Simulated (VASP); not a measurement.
# ScIn3 in VASP: a series of runs, part 2 of 2

VASP 6.6.1.

### 3 Single point, PBEsol+D3(BJ)

Input file INCAR:

```
  PREC = Accurate
  ENCUT = 520
  EDIFF = 1E-7
  ISMEAR = 1
  SIGMA = 0.1
  LREAL = F
  LASPH = T
  NELM = 60
  ALGO = Normal
  ISIF = 2
  LWAVE = F
  LCHARG = F
  GGA = PS
  IVDW = 12
  NBANDS = 33
```

Input file KPOINTS:

```
Automatic mesh
0
Gamma
  6 6 6
```

Input file POSCAR:

```
ScIn3
1.0
    4.4600000000      0.0000000000      0.0000000000
    0.0000000000      4.4600000000      0.0000000000
    0.0000000000      0.0000000000      4.4600000000
Sc In
1 3
Direct
    0.0000000000      0.0000000000      0.0000000000
    0.0000000000      0.4775784753      0.5000000000
    0.5000000000      0.0000000000      0.5000000000
    0.5000000000      0.5000000000      0.0000000000
```

Potentials or basis: VASP PAW PBE potentials, release 64 (Sc_sv, In_d).

On the command line:

```
$ cat potpaw_PBE.64/Sc_sv/POTCAR potpaw_PBE.64/In_d/POTCAR > POTCAR
$ mpirun -np 1 vasp_std > vasp.out
```

OUTCAR:

```text
PREC = Accurate
   ENCUT = 520
   EDIFF = 1E-7
   ISMEAR = 1
   LREAL = F
   LASPH = T
   NELM = 60
   ISIF = 2
   GGA = PS
   IVDW = 12
 IVDW          = 12

 ion  position               nearest neighbor table
   1  0.000  0.000  0.000-   2 3.08   2 3.08   4 3.15   3 3.15   3 3.15   4 3.15   3 3.15   4 3.15
                             3 3.15   4 3.15   2 3.23   2 3.23
   2  0.000  0.478  0.500-   1 3.08   3 3.08   1 3.08   3 3.08   4 3.16   4 3.16   4 3.16   4 3.16
                             3 3.23   1 3.23   1 3.23   3 3.23
   3  0.500  0.000  0.500-   2 3.08   2 3.08   4 3.15   1 3.15   4 3.15   4 3.15   4 3.15   1 3.15
                             1 3.15   1 3.15   2 3.23   2 3.23
   4  0.500  0.500  0.000-   1 3.15   3 3.15   3 3.15   1 3.15   3 3.15   3 3.15   1 3.15   1 3.15
                             2 3.16   2 3.16   2 3.16   2 3.16

  LATTYP: Found a simple cubic cell.
 ALAT       =     4.4600000000

  Lattice vectors:

 A1 = (   4.4600000000,   0.0000000000,   0.0000000000)
 A2 = (   0.0000000000,   4.4600000000,   0.0000000000)
 A3 = (   0.0000000000,   0.0000000000,   4.4600000000)

Analysis of symmetry for initial positions (statically):
=====================================================================
 Subroutine PRICEL returns:
 Original cell was already a primitive cell.

 Routine SETGRP: Setting up the symmetry group for a
 simple cubic supercell.

 Subroutine GETGRP returns: Found  4 space group operations
 (whereof  4 operations were pure point group operations)
 out of a pool of 48 trial point group operations.

The static configuration has the point symmetry C_2v.

Analysis of symmetry for dynamics (positions and initial velocities):
=====================================================================
 Subroutine PRICEL returns:
 Original cell was already a primitive cell.

 Routine SETGRP: Setting up the symmetry group for a
[... 128 lines left out ...]
   IMIX   =      4    mixing-type and parameters
     AMIX     =   0.40;   BMIX     =  1.00
     AMIX_MAG =   1.60;   BMIX_MAG =  1.00
  volume/ion in A,a.u.               =      22.18       149.67
  Fermi-wavevector in a.u.,A,eV,Ry     =   1.352270  2.555419 24.880066  1.828633
  Thomas-Fermi vector in A             =   2.479622
   LORBIT       =      0    0 simple, 1 ext, 2 COOP (PROOUT), +10 PAW based schemes
   GGA     = PS    functional components
   LHFCALC =     F    Hartree Fock is set to
   AEXX    =    0.0000 exact exchange contribution
   IVDW    =    12    specifies the selected vdW correction
   LEPSILON=     F    determine dielectric tensor
   LRPA    =     F    only Hartree local field effects (RPA)
 non-spin polarized calculation
 Methfessel and Paxton  Order N= 1 SIGMA  =   0.10
  energy-cutoff  :      520.00
  volume of cell :       88.72
 maximum number of plane-waves:      2440
 NGX is ok and might be reduce to    36
   NGX = 17   NGY = 17   NGZ = 17

 number of electron      50.0000010 magnetization

 Free energy of the ion-electron system (eV)
  ---------------------------------------------------
  ext. energy  EPLUGINS =         0.00000000
  ---------------------------------------------------
  free energy    TOTEN  =       -17.05304211 eV

  energy without entropy =      -17.05349558  energy(sigma->0) =      -17.05319326

 E-fermi :   8.1961     XC(G=0): -11.0170

 val. band max:        8.1695197513   @ k =   0.3333   0.0000   0.3333
 cond. band min:       8.3980503651   @ k =  -0.3333   0.5000   0.1667
 fundamental gap:      0.2285306137
 Fermi energy:         8.1961154267

 k-point     1 :       0.0000    0.0000    0.0000
  band No.  band energies     occupation
      1     -41.4471      2.00000
      2     -20.1906      2.00000
      3     -20.1897      2.00000
      4     -20.1894      2.00000
      5      -6.8083      2.00000
      6      -6.7841      2.00000
[... 853 lines left out ...]
     32      12.2718      0.00000
     33      12.6230      0.00000

 [... further k-points ...]

------------------------ aborting loop because EDIFF is reached ----------------------------------------

 Edisp (eV)   -1.71452

 E8    (eV) :    -1.2362

  FORCE on cell =-STRESS in cart. coord.  units (eV):
  Direction    XX          YY          ZZ          XY          YZ          ZX
  --------------------------------------------------------------------------------------
  -------------------------------------------------------------------------------------
  Total      -1.86844    -1.83876    -1.84432     0.00000     0.00000     0.00000
  in kB     -33.74311   -33.20717   -33.30752     0.00000     0.00000     0.00000
  external pressure =      -33.42 kB  Pullay stress =        0.00 kB

 VOLUME and BASIS-vectors are now :
 -----------------------------------------------------------------------------
  energy-cutoff  :      520.00
  volume of cell :       88.72
      direct lattice vectors                 reciprocal lattice vectors
     4.460000000  0.000000000  0.000000000     0.224215247  0.000000000  0.000000000
     0.000000000  4.460000000  0.000000000     0.000000000  0.224215247  0.000000000
     0.000000000  0.000000000  4.460000000     0.000000000  0.000000000  0.224215247

 POSITION                                       TOTAL-FORCE (eV/Angst)
 -----------------------------------------------------------------------------------
      0.00000      0.00000      0.00000         0.000000     -0.242292      0.000000
      0.00000      2.13000      2.23000         0.000000      0.406444      0.000000
      2.23000      0.00000      2.23000         0.000000     -0.232392      0.000000
      2.23000      2.23000      0.00000         0.000000      0.068240      0.000000
 -----------------------------------------------------------------------------------
    total drift:                                0.000000     -0.000122      0.000001

  FREE ENERGIE OF THE ION-ELECTRON SYSTEM (eV)
  ---------------------------------------------------
  free  energy   TOTEN  =       -18.7675575695 eV

  energy  without entropy=      -18.7680110415  energy(sigma->0) =      -18.76770873
```

OSZICAR:

```text
N       E                     dE             d eps       ncg     rms          rms(c)
DAV:   1     0.524829988751E+03    0.52483E+03   -0.23269E+04  4224   0.208E+03
DAV:   2     0.358642710300E+02   -0.48897E+03   -0.48094E+03  4224   0.539E+02
DAV:   3    -0.162511010702E+02   -0.52115E+02   -0.51396E+02  5318   0.205E+02
DAV:   4    -0.182785160633E+02   -0.20274E+01   -0.20192E+01  5511   0.453E+01
DAV:   5    -0.183892150029E+02   -0.11070E+00   -0.11067E+00  6928   0.103E+01    0.914E+00
DAV:   6    -0.171633591255E+02    0.12259E+01   -0.44615E+00  5623   0.162E+01    0.319E+00
DAV:   7    -0.170828188872E+02    0.80540E-01   -0.33129E-01  5807   0.565E+00    0.186E+00
DAV:   8    -0.170546675313E+02    0.28151E-01   -0.85860E-02  5523   0.270E+00    0.491E-01
DAV:   9    -0.170532033301E+02    0.14642E-02   -0.16226E-02  5290   0.155E+00    0.179E-01
DAV:  10    -0.170530407888E+02    0.16254E-03   -0.21569E-03  6813   0.464E-01    0.114E-01
DAV:  11    -0.170530484828E+02   -0.76940E-05   -0.18619E-04  6232   0.135E-01    0.241E-02
DAV:  12    -0.170530422896E+02    0.61932E-05   -0.24104E-05  5546   0.555E-02    0.848E-03
DAV:  13    -0.170530420951E+02    0.19448E-06   -0.28842E-06  6815   0.147E-02    0.327E-03
DAV:  14    -0.170530421064E+02   -0.11272E-07   -0.93391E-08  2847   0.455E-03
   1 F= -.18767558E+02 E0= -.18767709E+02  d E =0.453472E-03
```

stdout:

```text
POSCAR found type information on POSCAR ScIn
 POSCAR found :  2 types and       4 ions
 scaLAPACK will be used
 -----------------------------------------------------------------------------
|                                                                             |
|                                                                             |
|     You enforced a specific xc type in the INCAR file but a different       |
|     I HOPE YOU KNOW WHAT YOU ARE DOING!                                     |
|                                                                             |
 -----------------------------------------------------------------------------

 LDA part: xc-table for (Slater+PW92), standard interpolation
 POSCAR, INCAR and KPOINTS ok, starting setup
 FFT: planning ... GRIDC
 FFT: planning ... GRID_SOFT
 FFT: planning ... GRID
 WAVECAR not read
 entering main loop
```

Run time: 2.2 min. Hardware: 1 thread of Intel Xeon Platinum 8488C (Sapphire Rapids), shared host; peak memory 0.32 GiB.

Results:

- Free energy: -18.7676 eV
- Pressure: -3.3 GPa
- Largest force: 0.406 eV/Å
- Band gap on the k mesh: zero (bands 25 and 26 overlap by 3.39 eV)
- Dispersion energy per atom: -0.429 eV

Forces in eV/Å, atoms in the order of the input:
```
Sc   0.000 -0.242  0.000
In   0.000  0.406  0.000
In   0.000 -0.232  0.000
In   0.000  0.068  0.000
```

Levels at points of the mesh, in eV from the Fermi level:
```tsv
k point	band 21	band 22	band 23	band 24	band 25	band 26	band 27	band 28	band 29	band 30
(0.00, 0.00, 0.00)	-2.63	-2.57	-1.98	-1.98	-1.93	1.37	1.38	1.38	2.44	2.86
(0.50, 0.00, 0.00)	-7.39	-1.45	-1.44	-1.00	-0.95	1.13	1.24	1.29	1.50	2.35
(0.00, 0.50, 0.00)	-7.38	-1.44	-1.44	-1.07	-0.85	1.23	1.25	1.26	1.38	2.35
(0.00, 0.00, 0.50)	-7.39	-1.45	-1.44	-0.99	-0.92	1.21	1.25	1.28	1.39	2.33
(0.50, 0.50, 0.00)	-5.92	-5.91	-4.08	-0.37	-0.37	1.12	1.57	1.64	2.05	2.94
(0.00, 0.50, 0.50)	-5.91	-5.88	-4.08	-0.39	-0.37	1.11	1.55	1.64	2.06	2.95
(0.50, 0.00, 0.50)	-5.92	-5.91	-4.08	-0.37	-0.36	1.12	1.57	1.64	2.04	2.91
(0.50, 0.50, 0.50)	-4.91	-4.89	-4.17	-3.00	-3.00	-2.99	1.34	1.87	1.87	2.80
```

Caveat: three body term missing; the cell stands under tension; the PAW data sets were made with another functional, which shifts forces and pressure a little; spin-orbit coupling is left out, which moves the levels of the heavy elements.

### 4 Single point, PBEsol+D3(BJ)

Input file INCAR:

```
ALGO = Normal ; EDIFF = 1E-6
ENCUT = 520 ; GGA = PS
ISIF = 2 ; ISMEAR = 1
IVDW = 12 ; LASPH = T
LCHARG = F ; LREAL = F
LWAVE = F ; NBANDS = 33
NELM = 100 ; PREC = Accurate
SIGMA = 0.1
```

Input file KPOINTS:

```
k-points
0
Gamma
  6 6 6
```

POSCAR, as its differences from that of step 3:

```diff
@@ -9,3 +9,3 @@
     0.0000000000      0.0000000000      0.0000000000
-    0.0000000000      0.4775784753      0.5000000000
+    0.0000000000      0.5224215247      0.5000000000
     0.5000000000      0.0000000000      0.5000000000
```

On the command line:

```
$ cat potpaw_PBE.64/Sc_sv/POTCAR potpaw_PBE.64/In_d/POTCAR > POTCAR
$ mpirun -np 1 vasp_std > vasp.out
```

Wall time 2 min (1 thread of Intel Xeon Platinum 8488C (Sapphire Rapids), shared host); peak memory 0.32 GiB.

It converged, with:

```yaml
Free_energy: -18.7676 eV
Pressure: -3.3 GPa
Largest_force: 0.406 eV/Å
Band_gap_on_the_k_mesh: zero (bands 25 and 26 overlap by 3.39 eV)
Dispersion_energy_per_atom: -0.429 eV
```

Forces in eV/Å, atoms in the order of the input:
```
Sc   0.000  0.242  0.000
In   0.000 -0.406  0.000
In   0.000  0.232  0.000
In   0.000 -0.068  0.000
```

Levels at points of the mesh, in eV from the Fermi level:
| k point | band 22 | band 23 | band 24 | band 25 | band 26 | band 27 | band 28 | band 29 |
| --- | --- | --- | --- | --- | --- | --- | --- | --- |
| (0.00, 0.00, 0.00) | -2.57 | -1.98 | -1.98 | -1.93 | 1.37 | 1.38 | 1.38 | 2.44 |
| (0.50, 0.00, 0.00) | -1.45 | -1.44 | -1.00 | -0.95 | 1.13 | 1.24 | 1.29 | 1.50 |
| (0.00, 0.50, 0.00) | -1.44 | -1.44 | -1.07 | -0.85 | 1.23 | 1.25 | 1.26 | 1.38 |
| (0.00, 0.00, 0.50) | -1.45 | -1.44 | -0.99 | -0.92 | 1.21 | 1.25 | 1.28 | 1.39 |
| (0.50, 0.50, 0.00) | -5.91 | -4.08 | -0.37 | -0.37 | 1.12 | 1.57 | 1.64 | 2.05 |
| (0.00, 0.50, 0.50) | -5.88 | -4.08 | -0.39 | -0.37 | 1.11 | 1.55 | 1.64 | 2.06 |
| (0.50, 0.00, 0.50) | -5.91 | -4.08 | -0.37 | -0.36 | 1.12 | 1.57 | 1.64 | 2.04 |
| (0.50, 0.50, 0.50) | -4.89 | -4.17 | -3.00 | -3.00 | -2.99 | 1.34 | 1.87 | 1.87 |

Caveat: three body term missing; the cell stands under tension; the PAW data sets were made with another functional, which shifts forces and pressure a little; spin-orbit coupling is left out, which moves the levels of the heavy elements.
